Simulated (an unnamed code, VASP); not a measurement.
# SrTiO3 (Tausonite) in two plane-wave programs, part 2 of 2

Aim: how closely do two programs agree when they are given the same cell, functional and k mesh?

VASP 6.6.1 and the unnamed code.

So far: The starting structure; VASP: band structure, LDA.

**3. The unnamed code: band structure, LDA**

Level of this step: the unnamed code beside VASP: Kohn-Sham DFT, plane waves, LDA (unnamed code).

The unnamed code runs on its default PAW (the set named soft_2) files.

The same cell, functional (in two slightly different forms), mesh and smearing now go to the unnamed code, which takes its cutoff from its data sets.

Contents of input.yaml:

```yaml
crystal:
  lattice:
    - [3.90528, 0.0, 0.0]
    - [0.0, 3.90528, 0.0]
    - [0.0, 0.0, 7.81056]
  atoms:
    - { symbol: Sr, position: [0.5, 0.5, 0.25] }
    - { symbol: Sr, position: [0.5, 0.5, 0.75] }
    - { symbol: Ti, position: [0.0, 0.0, 0.0], spin: 1.0 }
    - { symbol: Ti, position: [0.0, 0.0, 0.5], spin: -1.0 }
    - { symbol: O, position: [0.0, 0.0, 0.25] }
    - { symbol: O, position: [0.0, 0.0, 0.75] }
    - { symbol: O, position: [0.0, 0.5, 0.0] }
    - { symbol: O, position: [0.0, 0.5, 0.5] }
    - { symbol: O, position: [0.5, 0.0, 0.0] }
    - { symbol: O, position: [0.5, 0.0, 0.5] }
hamiltonian:
  xc: lda
  pseudopotentials: { kind: paw }
magnetization:
  spin_polarized: true
kpoints:
  mp_grid: { grid: [6, 6, 4] }
  band_path:
    path:
      - [0.0, 0.0, 0.0]
      - [0.0, 0.14286, 0.0]
      - [0.0, 0.28571, 0.0]
      - [0.0, 0.5, 0.0]
      - [0.07143, 0.5, 0.0]
      - [0.28571, 0.5, 0.0]
      - [0.42857, 0.5, 0.0]
      - [0.42857, 0.42857, 0.0]
      - [0.28571, 0.28571, 0.0]
      - [0.07143, 0.07143, 0.0]
      - [0.0, 0.0, 0.0]
      - [0.0, 0.0, 0.14286]
      - [0.0, 0.0, 0.35714]
      - [0.0, 0.0, 0.5]
      - [0.0, 0.14286, 0.5]
      - [0.0, 0.28571, 0.5]
      - [0.0, 0.5, 0.5]
      - [0.07143, 0.5, 0.5]
      - [0.28571, 0.5, 0.5]
      - [0.42857, 0.5, 0.5]
      - [0.5, 0.5, 0.5]
      - [0.28571, 0.28571, 0.5]
      - [0.14286, 0.14286, 0.5]
      - [0.0, 0.5, 0.0]
      - [0.0, 0.5, 0.14286]
      - [0.0, 0.5, 0.35714]
      - [0.0, 0.5, 0.5]
      - [0.5, 0.5, 0.14286]
      - [0.5, 0.5, 0.28571]
      - [0.5, 0.5, 0.5]
    npoints: 1
scf:
  occupations: { method: gaussian, width: 0.03 }
  n_extra_bands: 14
output:
  forces: true
  stress: true
  eigenvalues: true
  write_density: true
  write_potential: true
  elf: true
  volumetric_format: npy
```

On the command line:

```sh
$ dft run input.yaml --threads 4 --pin off --max-ram 9216MiB --backend cpu --events-out ev --progress --plain --runs-dir out
```

Numbers of over 12 decimals in the logs are rounded to 6 here.

Log:

```text
scf.n_extra_bands = 14 over 40 filled bands (N_el = 80.0): the run solves 54 bands
Engine: dft, aarch64-unknown-linux-gnu
Pseudopotentials: kind: paw
Pseudopotential: Sr, paw, valence charge 10, recommended cutoff 420 eV (normal), Sr.paw
Pseudopotential: Ti, paw, valence charge 12, recommended cutoff 420 eV (normal), Ti.paw
Pseudopotential: O, paw, valence charge 6, recommended cutoff 420 eV (normal), O.paw
Functional definition: SPW92
  exchange = slater_x
  correlation = pw_c
Crystal: 10 atoms, lattice volume = 119.121 Å³
Basis set: ecut = 420 eV, 2355 PW (Γ)
Bands: 54, of which v1, the nominal top of the filled ones, is band 40 counted from 1 (39 counted from 0)
Symmetry: 16 space group operations
Space group: P4/mmm (ITA 123), of the structure as read, at distance tolerance 4.9e-5 Å
Magnetic group: BNS 123.348 (UNI 1008), of the structure as read, at distance tolerance 4.9e-5 Å
k-points: 30 of 144
Non-local potential: Sr, projectors of the file, l = 0: 3, l = 1: 2, l = 2: 2
Non-local potential: Ti, projectors of the file, l = 0: 3, l = 1: 2, l = 2: 3, l = 3: 1
Non-local potential: O, projectors of the file, l = 0: 2, l = 1: 2, l = 2: 1
PAW form: soft (Blöchl's): semilocal exchange-correlation on the pseudo side does not see the compensation charge
PAW frozen core: Sr, regenerated for the run's functional, and the local potential with it (the file was generated under x = pbe(κ = 0.804, μ = 0.219515), c = pbe(β = 0.066725))
PAW frozen core: Ti, regenerated for the run's functional, and the local potential with it (the file was generated under x = pbe(κ = 0.804, μ = 0.219515), c = pbe(β = 0.066725))
PAW frozen core: O, regenerated for the run's functional, and the local potential with it (the file was generated under x = pbe(κ = 0.804, μ = 0.219515), c = pbe(β = 0.066725))
PAW one-centre angular grid: Sr, 110 points (default); XC on 64 Gauss nodes
PAW one-centre angular grid: Ti, 590 points (default); XC on 64 Gauss nodes
PAW one-centre angular grid: O, 110 points (default); XC on 64 Gauss nodes
Initial density: superposition of atomic densities (chi_scale 0.1, normalization cell, long waves kept (reshape's long-wave potential 0.00 eV rms))
Starting moments: Σ|m| = 2 μB on 2 of 10 sites
Starting magnetic order: antiferromagnet; a translation exchanges its spin sublattices: spin-degenerate at every k-point
Initial wavefunctions: pseudopotential atomic-orbital guess
Functional: x = slater, c = lda
SCF iter   1: F=—  HF=-15140.966798 eV  |F-HF|=—  |Δ(HF+E_count)|=         —  Δρ=3.96e-2 (↑3.96e-2 ↓3.96e-2)  dr2=3.08e0  dr2_m=9.27e-1  M=0.000 μB ∫|m|=0.077 μB  β_m=0.30  ethr=3.10e-3  ⟨swp⟩=7.1  Hψ=7452  notcnv=0  defer=20
Mixer restart at iter 1: flushing history
preconditioner: auto → Resta (q_TF=auto, 2.553 Å⁻¹)  ε∞=4.8  [insulator: Δε(μ)=2.263 eV  Ē_g=13.578 eV  σ=0.030 eV  W_gap=1.00  n_scr=38 (ndim 8)  ℏωp=26.4 eV  f_vac=0.000  D(μ)=0.00/eV (n_scr^D=0)  ε∞_Penn≈4.8]
spin=Collinear: Resta preconditioning applied to the charge; magnetization (m = ρ↑ − ρ↓) channel mixes plain (no charge-response kernel on spin).
SCF iter   2: F=—  HF=-15139.604653 eV  |F-HF|=—  |Δ(HF+E_count)|=    1.36e0  Δρ=2.76e-2 (↑2.76e-2 ↓2.76e-2)  dr2=1.46e0  dr2_m=4.62e-1  M=0.000 μB ∫|m|=0.057 μB  β_m=0.62  ethr=3.10e-3  ⟨swp⟩=2.0  Hψ=2077  notcnv=0  defer=229
SCF iter   3: F=—  HF=-15138.714850 eV  |F-HF|=—  |Δ(HF+E_count)|=   8.90e-1  Δρ=3.89e-3 (↑3.89e-3 ↓3.89e-3)  dr2=6.29e-2  dr2_m=1.70e-3  M=0.000 μB ∫|m|=0.010 μB  β_m=0.81  ethr=1.82e-3  ⟨swp⟩=2.2  Hψ=2776  notcnv=0  defer=234
SCF iter   4: F=—  HF=-15138.740267 eV  |F-HF|=—  |Δ(HF+E_count)|=   2.54e-2  Δρ=1.62e-3 (↑1.62e-3 ↓1.62e-3)  dr2=9.23e-3  dr2_m=2.94e-6  M=0.000 μB ∫|m|=0.003 μB  β_m=0.83  ethr=7.87e-5  ⟨swp⟩=3.2  Hψ=3020  notcnv=0  defer=234
SCF iter   5: F=—  HF=-15138.740587 eV  |F-HF|=—  |Δ(HF+E_count)|=   3.20e-4  Δρ=9.53e-4 (↑9.53e-4 ↓9.53e-4)  dr2=3.13e-3  dr2_m=7.68e-7  M=0.000 μB ∫|m|=0.001 μB  β_m=0.73  ethr=1.15e-5  ⟨swp⟩=2.0  Hψ=2778  notcnv=0  defer=234
SCF iter   6: F=—  HF=-15138.739959 eV  |F-HF|=—  |Δ(HF+E_count)|=   6.28e-4  Δρ=1.80e-4 (↑1.80e-4 ↓1.80e-4)  dr2=1.20e-4  dr2_m=1.46e-7  M=0.000 μB ∫|m|=0.000 μB  β_m=0.80  ethr=3.92e-6  ⟨swp⟩=2.0  Hψ=2448  notcnv=0  defer=234
SCF iter   7: F=—  HF=-15138.740007 eV  |F-HF|=—  |Δ(HF+E_count)|=   4.81e-5  Δρ=1.51e-4 (↑1.51e-4 ↓1.51e-4)  dr2=9.46e-5  dr2_m=1.49e-8  M=0.000 μB ∫|m|=0.000 μB  β_m=0.68  ethr=1.49e-7  ⟨swp⟩=2.0  Hψ=2538  notcnv=0  defer=234
SCF iter   8: F=—  HF=-15138.739994 eV  |F-HF|=—  |Δ(HF+E_count)|=   1.31e-5  Δρ=2.27e-5 (↑2.27e-5 ↓2.27e-5)  dr2=1.68e-6  dr2_m=3.08e-8  M=0.000 μB ∫|m|=0.000 μB  β_m=0.79  ethr=1.18e-7  ⟨swp⟩=2.0  Hψ=2160  notcnv=0  defer=234
SCF iter   9: F=—  HF=-15138.739996 eV  |F-HF|=—  |Δ(HF+E_count)|=   1.84e-6  Δρ=6.58e-6 (↑6.58e-6 ↓6.58e-6)  dr2=2.00e-7  dr2_m=2.22e-10  M=0.000 μB ∫|m|=0.000 μB  β_m=0.89  ethr=2.10e-9  ⟨swp⟩=2.8  Hψ=2921  notcnv=0  defer=234
SCF iter  10: F=—  HF=-15138.739996 eV  |F-HF|=—  |Δ(HF+E_count)|=   7.71e-8  Δρ=1.49e-6 (↑1.49e-6 ↓1.49e-6)  dr2=1.10e-8  dr2_m=2.73e-12  M=0.000 μB ∫|m|=0.000 μB  β_m=0.89  ethr=2.50e-10  ⟨swp⟩=2.5  Hψ=2718  notcnv=0  defer=234
SCF iter  11: F=-15138.739996 eV  HF=-15138.739996 eV  |F-HF|=7.64e-11  |Δ(HF+E_count)|=   2.66e-9  Δρ=2.25e-7 (↑2.25e-7 ↓2.25e-7)  dr2=2.73e-10  dr2_m=4.07e-13  M=0.000 μB ∫|m|=0.000 μB  ethr=1.38e-11  ⟨swp⟩=14.3  Hψ=11241  notcnv=0
SCF 1 converged in 11 iterations: F = -15138.739996 eV  dr2 = 2.73e-10
  greatest PAW one-centre occupation: 0.999 electrons in one spin orbital (limit 2), on the Ti atom at site 3 (counted from 0), in its partial waves of l = 0
WARN: the starting moments were not kept: the SCF closed with an absolute magnetisation of 4.0e-7 μB, where they sum to 2 μB in size (2 sites). That is at most 0.1 of that sum. Measured as dr2_m measures the in/out step, that magnetisation stands 3.0e-14 eV from none, at or under the dr2_threshold of 1.0e-7 eV: it is no larger than a step whose dr2_m would equal this threshold. The system may hold no moment; this SCF [...]
NSCF: frozen V_eff on 30 k-points
SCF converged after 11 iterations
Magnetization: 0.0000 μB (40.0000 up, 40.0000 down)
Absolute magnetization: 0.0000 μB (∫|ρ↑−ρ↓|, with the PAW one-centre terms)
Spin contamination: 0.0000 ħ² per cell (⟨S²⟩ above its minimum at these occupations)
Per-site moments (μB) at R_I (Å): [(-4.560437060752487e-16, 1.139098), (4.56043705598222e-16, 1.139098), (-7.068925340073352e-8, 0.805464), (7.068925340073352e-8, 0.805464), (4.585022486798184e-16, 0.805464), (-4.585022512591479e-16, 0.805464), (4.3561904360379265e-8, 0.805464), (-4.3561904360379265e-8, 0.805464), (4.356190436216659e-8, 0.805464), (-4.356190436216659e-8, 0.805464)]
Free energy (F): -15138.739996 eV
Harris-Foulkes:  -15138.739996 eV  (|F-HF|=7.64e-11)
Internal energy: -15138.739996 eV  (E = F + TS)
E sigma→0 (E₀):  -15138.739996 eV
Fermi energy:    10.495949 eV
--- Per-component energies (eV) ---
  E_band       = -429.473952
  E_kinetic    = 2085.682635
  E_local      = -4778.254459  (includes V_loc(G=0)·N_el)
  E_nonlocal   = 722.936643
  E_hartree    = 1658.539921
  E_xc         = -978.421313
  E_vxc        = -1135.383626  (∫ρ·V_xc dr)
  E_paw        = -8068.870617  (= ΣΔE_a)
  E_vpaw       = -641.550014  (= ΣTr[D̂ρ^β])
  E_aug_tail   = 0.015375  (compensation charges beyond the density's cutoff)
  E_ewald      = -5782.189882
  E_core_change = 1.821700  (= ΣΔE_core)
  E_smearing   = -0.000000  (= −TS)
  E_closure    = -0.000000  (closes the sum)
  Σ components = -15138.739996   (vs F -15138.739996, Δ=0.00e0)
--- Forces (eV/Å), atoms counted from 1 ---
  atom   1  Sr     0.00000000     0.00000000    -0.00000000
  atom   2  Sr     0.00000000     0.00000000     0.00000000
  atom   3  Ti    -0.00000000     0.00000000     0.00000000
  atom   4  Ti    -0.00000000    -0.00000000     0.00000000
  atom   5  O      0.00000000     0.00000000    -0.00000000
  atom   6  O     -0.00000000    -0.00000000     0.00000000
  atom   7  O      0.00000000     0.00000000     0.00000000
  atom   8  O      0.00000000     0.00000000     0.00000000
  atom   9  O      0.00000000     0.00000000     0.00000000
  atom  10  O     -0.00000000     0.00000000     0.00000000
  max |Σ_I F_I| component: 5.42e-29 eV/Å
--- Stress (GPa, compression-positive) ---
       -7.316826       0.000000       0.000000
        0.000000      -7.316826       0.000000
        0.000000       0.000000      -7.321582
  P = ⅓ Tr σ = -7.3184 GPa (-73.184 kbar)
--- Band table (eV; the first three rows and the last of 60) ---
  k-point 0 ↑: bands = [... 36 lower, 8.8733, 9.2554, 9.2556, 9.2556, 11.3870, 11.3870, 11.3870, 11.5599, ... 10 higher]
  k-point 1 ↑: bands = [... 36 lower, 8.9093, 8.9093, 9.1540, 9.1540, 11.4112, 11.5334, 11.7509, 11.7509, ... 10 higher]
  k-point 2 ↑: bands = [... 36 lower, 9.0089, 9.0089, 9.0089, 9.0089, 11.4712, 11.4712, 12.4798, 12.4798, ... 10 higher]
  k-point 29 ↓: bands = [... 36 lower, 8.9247, 8.9247, 9.5589, 9.5589, 13.6591, 13.6591, 13.6591, 13.6591, ... 10 higher]
```

Wall time 12 s (4 threads of Arm Neoverse V2, shared host); peak memory 0.76 GiB.

Reading the cycles: dr2 is the Hartree energy of the density residual (eV), the measure of convergence; HF is the Harris–Foulkes estimate of the energy, which meets the free energy F at convergence.

**4. Differences**

Known differences besides the PAW data sets themselves: the two LDA forms differ slightly; the cutoff is 420 eV in the unnamed code and 460 eV in VASP; the unnamed code makes its cores anew for this functional, VASP keeps those of its LDA data sets. Total energies have different zeros and are not compared.

Compared:

| quantity | unnamed code | VASP | difference |
| --- | --- | --- | --- |
| pressure (GPa) | -7.32 | -7.18 | -0.13 |

The unnamed code's pressure holds a Pulay correction of 0.80 GPa; VASP's holds none.

**5. VASP: relaxation of cell and atoms, LDA**

The relaxed volume is the usual yardstick between codes: its relative difference is about their pressure difference at one cell divided by the bulk modulus. The cell compared in this pair holds 115.16 Å³, against 119.12 Å³ for the pair before.

Contents of INCAR:

```
SYSTEM = SrTiO3
PREC = Accurate
ENCUT = 520
EDIFF = 1E-06
NELM = 100
ISMEAR = 0
SIGMA = 0.03
LREAL = .FALSE.
ALGO = Normal
GGA = CA
NBANDS = 55
ISPIN = 2
MAGMOM = 0 0 1 -1 0 0 0 0 0 0
LMAXMIX = 4
LORBIT = 11
LWAVE = .FALSE.
LCHARG = .FALSE.
KPAR = 8
IBRION = 2
NSW = 50
ISIF = 3
EDIFFG = -0.004
```

Contents of POSCAR:

```
SrTiO3
1.0
    3.8615569275      0.0000000000      0.0000000000
    0.0000000000      3.8615569275      0.0000000000
    0.0000000000      0.0000000000      7.7230353883
Sr Ti O
2 2 6
Direct
    0.5000000000      0.5000000000      0.2500000000
    0.5000000000      0.5000000000      0.7500000000
    0.0000000000      0.0000000000      0.0000000000
    0.0000000000      0.0000000000      0.5000000000
    0.0000000000      0.0000000000      0.2500000000
    0.0000000000      0.0000000000      0.7500000000
    0.0000000000      0.5000000000      0.0000000000
    0.0000000000      0.5000000000      0.5000000000
    0.5000000000      0.0000000000      0.0000000000
    0.5000000000      0.0000000000      0.5000000000
```

Contents of KPOINTS:

```
Automatic mesh
0
Gamma
6 6 4
0 0 0
```

The projector-augmented-wave data sets are Sr_sv, Ti_sv and O (LDA family, release 64).

On the command line:

```sh
$ mpirun -np 8 vasp_std
```

Log:

```text
[banner, memory and clock lines left out]
running    8 mpi-ranks, on    1 nodes
[...]
[... a notice as in an earlier step ...]

 LDA part: xc-table for (Slater(with rela. corr.)+CA(PZ))
 , standard interpolation
 POSCAR, INCAR and KPOINTS ok, starting setup
[...]
entering main loop
       N       E                     dE             d eps       ncg     rms          rms(c)
DAV:   1     0.948604370259E+03    0.94860E+03   -0.39509E+04  6608   0.160E+03
DAV:   2     0.279940468313E+02   -0.92061E+03   -0.85266E+03  6950   0.470E+02
DAV:   3    -0.999700648276E+02   -0.12796E+03   -0.12546E+03  8175   0.171E+02
DAV:   4    -0.107533946462E+03   -0.75639E+01   -0.75365E+01 10208   0.387E+01
[...]
DAV:  14    -0.883546345785E+02    0.23533E-05   -0.31231E-04  9819   0.153E-01    0.388E-02
DAV:  15    -0.883546348136E+02   -0.23515E-06   -0.12631E-04  8918   0.606E-02    0.123E-02
DAV:  16    -0.883546353627E+02   -0.54902E-06   -0.62420E-06  8914   0.161E-02
   1 F= -.88354635E+02 E0= -.88354635E+02  d E =-.883546E+02  mag=    -0.0000
[...]
reached required accuracy - stopping structural energy minimisation
```

Parts of OUTCAR (step 5):

```text
  Total       -0.0368526     -0.0368526     -0.0392506      0.0000000      0.0000000      0.0000000
  in kB       -0.5127032     -0.5127032     -0.5460652      0.0000000      0.0000000      0.0000000
  external PRESSURE =      -0.5238239 kB  Pullay stress =       0.0000000 kB

 POSITION                                       TOTAL-FORCE (eV/Angst)
 -----------------------------------------------------------------------------------
      1.93078      1.93078      1.93076         0.000000      0.000000     -0.000000
      1.93078      1.93078      5.79228         0.000000      0.000000      0.000000
      0.00000      0.00000      0.00000         0.000000     -0.000000     -0.000000
      0.00000      0.00000      3.86152         0.000000     -0.000000     -0.000000
      0.00000      0.00000      1.93076         0.000000      0.000000      0.000000
      0.00000      0.00000      5.79228         0.000000      0.000000     -0.000000
      0.00000      1.93078      0.00000        -0.000000      0.000000     -0.000000
      0.00000      1.93078      3.86152        -0.000000      0.000000     -0.000000
      1.93078      0.00000      0.00000         0.000000      0.000000     -0.000000
      1.93078      0.00000      3.86152         0.000000      0.000000      0.000000
 -----------------------------------------------------------------------------------
    total drift:                                0.000000     -0.000000      0.000000

  FREE ENERGIE OF THE ION-ELECTRON SYSTEM (eV)
  ---------------------------------------------------
  free  energy   TOTEN  =       -88.3546353627 eV

  energy  without entropy=      -88.3546353627  energy(sigma->0) =      -88.35463536

 reached required accuracy - stopping structural energy minimisation

 magnetization (x)
# of ion       s       p       d       tot
------------------------------------------
    1        0.000   0.000   0.000   0.000
    2        0.000   0.000   0.000   0.000
    3        0.000   0.000  -0.000   0.000
    4       -0.000  -0.000   0.000  -0.000
    5        0.000   0.000   0.000   0.000
    6        0.000   0.000   0.000   0.000
    7       -0.000  -0.000   0.000  -0.000
    8        0.000   0.000   0.000   0.000
    9       -0.000  -0.000   0.000  -0.000
   10        0.000   0.000   0.000   0.000
--------------------------------------------------
tot          0.000   0.000   0.000   0.000

[... 3 further parts left out ...]
[key lines of the parts left out:]
E-fermi :   4.4867
```

The gap is read on the k-mesh alone, so it is an upper bound where the band edges lie off the mesh. The run keeps the 16 symmetry operations of its start, so it cannot find a distortion of lower symmetry.

**6. The unnamed code: relaxation of cell and atoms, LDA**

The same cell, functional (in two slightly different forms), mesh and smearing now go to the unnamed code, which takes its cutoff from its data sets.

The cell comes out of the VASP series on this material, whose earlier steps may have relaxed, scaled or displaced it; both programs get it as it stands.

Contents of input.yaml:

```yaml
crystal:
  lattice:
    - [3.8615569275, 0.0, 0.0]
    - [0.0, 3.8615569275, 0.0]
    - [0.0, 0.0, 7.7230353883]
  atoms:
    - { symbol: Sr, position: [0.5, 0.5, 0.25] }
    - { symbol: Sr, position: [0.5, 0.5, 0.75] }
    - { symbol: Ti, position: [0.0, 0.0, 0.0], spin: 1.0 }
    - { symbol: Ti, position: [0.0, 0.0, 0.5], spin: -1.0 }
    - { symbol: O, position: [0.0, 0.0, 0.25] }
    - { symbol: O, position: [0.0, 0.0, 0.75] }
    - { symbol: O, position: [0.0, 0.5, 0.0] }
    - { symbol: O, position: [0.0, 0.5, 0.5] }
    - { symbol: O, position: [0.5, 0.0, 0.0] }
    - { symbol: O, position: [0.5, 0.0, 0.5] }
hamiltonian:
  xc: lda
  pseudopotentials: { kind: paw }
magnetization:
  spin_polarized: true
kpoints:
  mp_grid: { grid: [6, 6, 4] }
scf:
  occupations: { method: gaussian, width: 0.03 }
relax:
  f_tol: 0.01
  max_steps: 60
  cell: { stress_tol: 0.05 }
output:
  forces: true
  stress: true
  write_density: true
  write_potential: true
  elf: true
  volumetric_format: npy
```

On the command line:

```sh
$ dft run input.yaml --threads 4 --pin off --max-ram 9216MiB --backend cpu --events-out ev --progress --plain --runs-dir out
```

Log:

```text
[...]
Crystal: 10 atoms, lattice volume = 115.163 Å³
Basis set: ecut = 420 eV, 2281 PW (Γ)
Bands: 51, of which v1, the nominal top of the filled ones, is band 40 counted from 1 (39 counted from 0)
Symmetry: 16 space group operations
[...]
k-points: 30 of 144
[...]
Starting moments: Σ|m| = 2 μB on 2 of 10 sites
[...]
- { symbol: Sr, position: [0.500000, 0.500000, 0.75] }
    - { symbol: Ti, position: [0, 0, 0] }
    - { symbol: Ti, position: [0, 0, 0.5] }
    - { symbol: O, position: [0, 0, 0.25] }
    - { symbol: O, position: [0, 0, 0.75] }
    - { symbol: O, position: [0, 0.500000, 0] }
    - { symbol: O, position: [0, 0.500000, 0.5] }
    - { symbol: O, position: [0.500000, 0, 0] }
    - { symbol: O, position: [0.500000, 0, 0.5] }
[key lines of the parts left out:]
SCF converged after 8 iterations
Magnetization: 0.0000 μB (40.0000 up, 40.0000 down)
Free energy (F): -15138.849167 eV
Fermi energy:    11.093619 eV
P = ⅓ Tr σ = -0.0444 GPa (-0.444 kbar)
```

It took 15 s on 4 threads; peak memory 0.63 GiB; 58 s of CPU time.

**7. Comparison**

What differs besides the data sets and the points named for the pairs above, as far as they apply: both relaxations stop at a tolerance, which leaves soft axes loose, and VASP keeps its plane-wave basis; the cutoff is 420 eV in the unnamed code and 520 eV in VASP; the unnamed code adds a Pulay correction to the stress that steers its cell, VASP none. Total energies have different zeros and are not compared.

Both answers:

| quantity | unnamed code | VASP | difference |
| --- | --- | --- | --- |
| volume (Å³) | 114.53 | 115.16 | -0.55 % |
| edge a after relaxation, in the typed setting (Å) | 3.854 | 3.862 | -0.18 % |
| edge c after relaxation, in the typed setting (Å) | 7.709 | 7.723 | -0.18 % |

The walks stopped with -0.04 GPa left in the unnamed code and -0.05 GPa in VASP; each walk ends within a tolerance, so the volume difference is uncertain by about these residues over the bulk modulus, most in soft cells.

**8. Results**

| Property | Result |
| --- | --- |
| difference in pressure (band structure, LDA) | -0.13 GPa |
| difference in volume (relaxation of cell and atoms, LDA) | -0.55 % |

The difference in volume is -0.55 % (relaxation of cell and atoms, LDA), within the 1.2 % picked in this series as the mark of a large difference, as far as the stopping tolerances let one tell. 2 further runs on this material are not shown. How closely two codes agree says nothing of how well the functional describes the real material.

[Lines on the potential files, build, host, timing and source positions are cut from VASP's logs without a mark.]

[Logs are printed without paths, hosts, clocks, repeated set-up lines and the standing remarks that a program may print on its own settings, such as how far it seeks lower states.]

[Hosts, paths, dates, database ids (printed as entryN), source tags and the programs' standing remarks are cut or masked in the printed files.]
